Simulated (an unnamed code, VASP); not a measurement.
**Cross-check of P (black phosphorus) between VASP and the unnamed code**

Wanted: the spread between two codes on one cell, functional and k mesh. The cell is taken from a series of runs on this material, whose earlier steps may have relaxed, scaled, displaced or heated it; both programs get it as it stands.

Program: the unnamed code. Level of theory: plane waves, with VASP 6.6.1 beside it; PBE0. Results are calculated unless marked as measured.

In doubt: the hybrid run may have settled on a false gap or state (step 3), so the values of those runs are not to be relied on.

**1. Set-up**

Symmetry: Cmce, No. 64, orthorhombic system. Conventional cell: a = 3.315 Å, b = 10.261 Å, c = 4.195 Å, α = 90.00°, β = 90.00°, γ = 90.00°. Nearest to P lie 3 P at 2.23 to 2.25 Å.

Coordinates:

```
P
1.0
     1.65755   -5.13039    0.00000
     1.65755    5.13039    0.00000
     0.00000    0.00000    4.19534
P
4
Direct
  0.10563 0.89437 0.07262
  0.60563 0.39437 0.42738
  0.89437 0.10563 0.92738
  0.39437 0.60563 0.57262
```

**2. VASP: single point, PBE0**

With cell and atoms fixed, the geometry can't cause a difference; cores, projectors, grids and the points listed under the comparison can.

Lines of VASP's logs that name or quote its potential files are left out.

The run reads the wave functions of an earlier VASP run, which isn't shown here.

INCAR

```
SYSTEM = P
PREC = Accurate
ENCUT = 400
EDIFF = 1E-06
NELM = 100
ISMEAR = -1
SIGMA = 0.01
LREAL = .FALSE.
ALGO = Normal
LHFCALC = .TRUE.
AEXX = 0.25
GGA = PE
LASPH = .TRUE.
NBANDS = 16
PRECFOCK = Fast
LORBIT = 11
LWAVE = .FALSE.
LCHARG = .FALSE.
KPAR = 8
ISIF = 2
```

POSCAR

```
P
1.0
    1.6575487507     -5.1303877599      0.0000000000
    1.6575487507      5.1303877599      0.0000000000
    0.0000000000      0.0000000000      4.1953448189
P
4
Direct
    0.1056310790      0.8943689210      0.0726168507
    0.6056310790      0.3943689210      0.4273831493
    0.8943689210      0.1056310790      0.9273831493
    0.3943689210      0.6056310790      0.5726168507
```

KPOINTS

```
Automatic mesh
0
Gamma
6 6 5
0 0 0
```

Potentials, in the order of the species: P (PBE family, release 64).

The run is started by

```sh
$ mpirun -np 8 vasp_std
```

Numbers of over 12 decimals in the logs are rounded to 6 here.

Log:

```text
[banner, memory and clock lines left out]
running    8 mpi-ranks, on    1 nodes
 distrk:  each k-point on    1 cores,    8 groups
 distr:  one band on    1 cores,    1 groups

 POSCAR found type information on POSCAR P
 POSCAR found :  1 types and       4 ions
|                                                                             |
|           W    W    AA    RRRRR   N    N  II  N    N   GGGG   !!!           |
|           W    W   A  A   R    R  NN   N  II  NN   N  G    G  !!!           |
|           W    W  A    A  R    R  N N  N  II  N N  N  G       !!!           |
|           W WW W  AAAAAA  RRRRR   N  N N  II  N  N N  G  GGG   !            |
|           WW  WW  A    A  R   R   N   NN  II  N   NN  G    G                |
|           W    W  A    A  R    R  N    N  II  N    N   GGGG   !!!           |
|                                                                             |
|     For optimal performance we recommend to set                             |
|       NCORE = 2 up to number-of-cores-per-socket                            |
|     NCORE specifies how many cores store one orbital (NPAR=cpu/NCORE).      |
|     This setting can greatly improve the performance of VASP for DFT.       |
|     The default, NCORE=1 might be grossly inefficient on modern             |
|     multi-core architectures or massively parallel machines. Do your        |
|     Unfortunately you need to use the default for GW and RPA                |
|     calculations (for HF NCORE is supported but not extensively tested      |
|     yet).                                                                   |
|                                                                             |

 LDA part: xc-table for (Slater+PW92), standard interpolation
 found WAVECAR, reading the header
 POSCAR, INCAR and KPOINTS ok, starting setup
 FFT: planning ... GRIDC
 FFT: planning ... GRID_SOFT
 FFT: planning ... GRID
 reading WAVECAR
 the WAVECAR file was read successfully
 initial charge from wavefunction
 entering main loop
       N       E                     dE             d eps       ncg     rms          rms(c)
DAV:   1    -0.279658735273E+02   -0.27966E+02   -0.68737E-01  1280   0.483E+00    0.246E+00
DAV:   2    -0.279871240756E+02   -0.21251E-01   -0.47856E-02  1608   0.114E+00    0.166E+00
DAV:   3    -0.279861948349E+02    0.92924E-03   -0.33181E-03  1576   0.313E-01    0.979E-01
DAV:   4    -0.279856196898E+02    0.57515E-03   -0.75388E-04  1568   0.161E-01    0.543E-01
DAV:   5    -0.279854401520E+02    0.17954E-03   -0.19484E-04  1520   0.803E-02    0.303E-01
DAV:   6    -0.279853837186E+02    0.56433E-04   -0.44668E-05  1584   0.389E-02    0.170E-01
DAV:   7    -0.279853663060E+02    0.17413E-04   -0.14045E-05  1544   0.223E-02    0.935E-02
DAV:   8    -0.279853612254E+02    0.50805E-05   -0.43230E-06  1376   0.123E-02    0.515E-02
DAV:   9    -0.279853597575E+02    0.14679E-05   -0.10663E-06   840   0.631E-03    0.291E-02
DAV:  10    -0.279853593595E+02    0.39799E-06   -0.42210E-07   760   0.421E-03
   1 F= -.27985359E+02 E0= -.27985359E+02  d E =-.124672E-12
```

OUTCAR, selected parts (step 2):

```text
ion  position               nearest neighbor table
   1  0.106  0.894  0.073-   2 2.23   2 2.23   3 2.25
   2  0.606  0.394  0.427-   1 2.23   1 2.23   4 2.25
   3  0.894  0.106  0.927-   4 2.23   4 2.23   1 2.25
   4  0.394  0.606  0.573-   3 2.23   3 2.23   2 2.25

  LATTYP: Found a base centered orthorhombic cell.
 ALAT       =     3.3150975014
 B/A-ratio  =     3.0951655315
 C/A-ratio  =     1.2655268260

 Subroutine GETGRP returns: Found  8 space group operations
 (whereof  4 operations were pure point group operations)

The static configuration has the point symmetry C_2h.
 The point group associated with its full space group is D_2h.

 Found     39 irreducible k-points:

   k-points           NKPTS =     39   k-points in BZ     NKDIM =    180   number of bands    NBANDS=     16

   dimension x,y,z NGX =    36 NGY =   36 NGZ =   28
   dimension x,y,z NGXF=    72 NGYF=   72 NGZF=   56

   ENCUT  =  400.0 eV  29.40 Ry    5.42 a.u.   8.79  8.79  6.84*2*pi/ulx,y,z

   NELECT =      20.0000    total number of electrons

 k-points in reciprocal lattice and weights: Automatic mesh
   0.00000000  0.00000000  0.00000000       0.006
   0.16666667  0.00000000  0.00000000       0.022
   0.33333333 -0.00000000  0.00000000       0.022
   0.50000000  0.00000000  0.00000000       0.011
   0.16666667  0.16666667  0.00000000       0.011
   0.33333333  0.16666667  0.00000000       0.022
   0.50000000  0.16666667  0.00000000       0.022
  -0.33333333  0.16666667  0.00000000       0.022
  -0.16666667  0.16666667  0.00000000       0.011
[...]
-0.33333333  0.33333333  0.40000000       0.022
   0.50000000  0.50000000  0.40000000       0.011

  exchange ACFDT corr.  =         0.00000000  see jH, gK, PRB 81, 115126

 average (electrostatic) potential at core
       1 -78.3629       2 -78.3629       3 -78.3629       4 -78.3629

 E-fermi :   7.2410

 k-point     1 :       0.0000    0.0000    0.0000
  band No.  band energies     occupation
    ...
      6       1.7782      2.00000
      7       2.1622      2.00000
      8       3.3912      2.00000
      9       3.7488      2.00000
     10       5.0807      2.00000
     11       8.8817      0.00000
     12       9.2454      0.00000
     13      10.0361      0.00000
     14      11.6813      0.00000
     15      13.9256      0.00000
    ...

 k-point     2 :       0.1667    0.0000    0.0000
  band No.  band energies     occupation
    ...
      6       0.9918      2.00000
      7       1.2707      2.00000
      8       3.3983      2.00000
      9       3.5536      2.00000
     10       5.3695      2.00000
     11       9.2516      0.00000
     12      10.1332      0.00000
     13      11.4679      0.00000
     14      11.7029      0.00000
     15      12.2219      0.00000
    ...

 k-point     3 :       0.3333   -0.0000    0.0000
  band No.  band energies     occupation
    ...
      6       0.5651      2.00000
      7       2.1977      2.00000
      8       3.4266      2.00000
      9       3.7306      2.00000
     10       4.8382      2.00000
     11       8.1734      0.00000
     12       9.6045      0.00000
     13       9.9909      0.00000
     14      10.6089      0.00000
     15      10.7540      0.00000
    ...

  Total        0.3842759     -0.2942994      0.2408657      0.0000000     -0.0000000      0.0000000
  in kB        8.6285850     -6.6082389      5.4084328      0.0000000     -0.0000000      0.0000000
  external PRESSURE =       2.4762596 kB  Pullay stress =       0.0000000 kB

  energy-cutoff  :      400.00
  volume of cell :       71.35
      direct lattice vectors                 reciprocal lattice vectors
     1.657548751 -5.130387760  0.000000000     0.301650253 -0.097458520  0.000000000
     1.657548751  5.130387760  0.000000000     0.301650253  0.097458520  0.000000000
     0.000000000  0.000000000  4.195344819     0.000000000  0.000000000  0.238359430

 POSITION                                       TOTAL-FORCE (eV/Angst)
 -----------------------------------------------------------------------------------
      1.65755      4.04653      0.30465         0.000000      0.403466      0.390541
      1.65755     -1.08386      1.79302         0.000000      0.403466     -0.390541
      1.65755     -4.04653      3.89069         0.000000     -0.403466     -0.390541
      1.65755      1.08386      2.40233         0.000000     -0.403466      0.390541
 -----------------------------------------------------------------------------------
    total drift:                               -0.000000     -0.000001     -0.000000

  FREE ENERGIE OF THE ION-ELECTRON SYSTEM (eV)
  ---------------------------------------------------
  free  energy   TOTEN  =       -27.9853593595 eV

  energy  without entropy=      -27.9853593595  energy(sigma->0) =      -27.98535936

 total charge
# of ion       s       p       d       tot
------------------------------------------
    1        1.082   1.382   0.000   2.464
    2        1.082   1.382   0.000   2.464
    3        1.082   1.382   0.000   2.464
    4        1.082   1.382   0.000   2.464
--------------------------------------------------
tot          4.328   5.529   0.000   9.857

[... 3 further parts left out ...]
```

The run ends at a pressure of 0.25 GPa, with forces up to 0.56 eV/Å.

[end of part 1 of 2]

[Lines on the potential files, build, host, timing and source positions are cut from VASP's logs without a mark.]

[Logs are printed without paths, hosts, clocks, repeated set-up lines and the standing remarks that a program may print on its own settings, such as how far it seeks lower states.]

[Hosts, paths, dates, database ids (printed as entryN), source tags and the programs' standing remarks are cut or masked in the printed files.]

[VASP runs that did not converge can be left out without a line of their own.]
